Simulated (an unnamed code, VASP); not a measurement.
**One calculation of BaC2, two programs**

```xyz
3
Lattice="2.6188 1.5120 2.4860 -2.6188 1.5120 2.4860 0.0000 -3.0239 2.4860" Properties=species:S:1:pos:R:3 pbc="T T T"
Ba    0.0000    0.0000    0.0000
C     0.0000    0.0000    4.3874
C     0.0000    0.0000    3.1205
```

Change from the starting cell: all C atoms moved +0.025 Å, as atom 2 along Cartesian [0 0 1].

Alike in both runs: task single point; functional LDA; k mesh 9 × 9 × 9; occupations gaussian, width 0.05 eV; no spin polarisation.

|  | VASP | unnamed code |
| --- | --- | --- |
| version | VASP 6.6.1 | unnamed code |
| potentials or method | VASP PAW LDA potentials, release 64 (Ba_sv, C) | scalar-relativistic, plane waves, PAW |
| plane-wave cutoff (eV) | 520 | 420 |
| valence electrons in the cell | 18 | 18 |

```csv
,VASP,unnamed code,unnamed code less VASP
gap on the k mesh at the Fermi level (eV),1.25,1.35,+0.100
least direct gap on the mesh (eV),2.12,2.19,+0.065
pressure (GPa),-4.5,-5.5,-0.95
largest component of the traceless stress (GPa),0.80,0.94,+0.134
rms of the force components (eV/Å),0.185,0.206,+0.0207
```

Atom by atom the forces differ by 0.021 eV/Å (rms over components).

Caveats: spin-orbit coupling is left out, which moves the levels of the heavy elements; an odd mesh through Γ misses points on the zone boundary, where band edges often lie.
